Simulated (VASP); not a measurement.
PbIF: single point with PBEsol

The system is PbIF.

```
Pb I F
1.0
     4.16204    0.00000    0.00000
     0.00000    4.16204    0.00000
     0.00000    0.00000    9.09078
Pb I F
2 2 2
Direct
  0.50000 0.00000 0.16028
  0.00000 0.50000 0.83972
  0.50000 0.00000 0.66711
  0.00000 0.50000 0.33289
  0.00000 0.00000 0.00000
  0.50000 0.50000 0.00000
```

- Program: VASP 6.6.1
- Task: single point
- Functional: PBEsol
- Potentials or basis: VASP PAW PBE potentials, release 64 (Pb_d, I, F)
- Cutoff: 520 eV
- k mesh: 6 × 6 × 4
- Occupations: gaussian, width 0.02 eV
- Spin: no spin polarisation

```json
{
 "Pressure": "-0.1 GPa",
 "Largest force": "0.010 eV/Å",
 "Band gap on the k mesh": "1.83 eV, direct"
}
```

Forces on the atoms (eV/Å):
```
Pb   0.000  0.000  0.010
Pb   0.000  0.000 -0.010
I    0.000  0.000 -0.001
I    0.000  0.000  0.001
F    0.000  0.000  0.000
F    0.000  0.000  0.000
```

Levels at points of the mesh, in eV from the valence-band top:
```tsv
k point	band 24	band 25	band 26	band 27	band 28	band 29	band 30	band 31	band 32	band 33
(0.00, 0.00, 0.00)	-0.99	-0.99	-0.78	-0.78	-0.26	2.13	3.43	5.21	5.21	5.51
(0.50, 0.00, 0.00)	-1.66	-0.63	-0.63	-0.34	-0.34	3.52	3.52	4.26	4.26	4.88
(0.50, 0.50, 0.00)	-2.99	-1.94	-1.94	-0.88	-0.88	2.83	2.83	3.85	3.85	5.12
(0.00, 0.00, 0.50)	-1.13	-1.13	-0.62	-0.62	0.00	1.83	3.39	4.98	4.98	5.71
(0.50, 0.00, 0.50)	-1.54	-0.76	-0.76	-0.35	-0.35	3.52	3.52	4.27	4.27	4.70
(0.50, 0.50, 0.50)	-2.55	-2.44	-2.44	-0.97	-0.97	3.59	3.59	3.78	3.78	4.19
```

Run time: 2.4 min on 1 thread of Intel Xeon 6975P-C, with other jobs on the host, peak memory 0.35 GiB.

Caveat: the PAW data sets were made with another functional, which shifts forces and pressure a little; spin-orbit coupling is left out, which moves the levels of the heavy elements; this functional lacks dispersion, which binds the layers, so the pressure and a relaxed spacing across them are unreliable. A k mesh can miss the band edges.
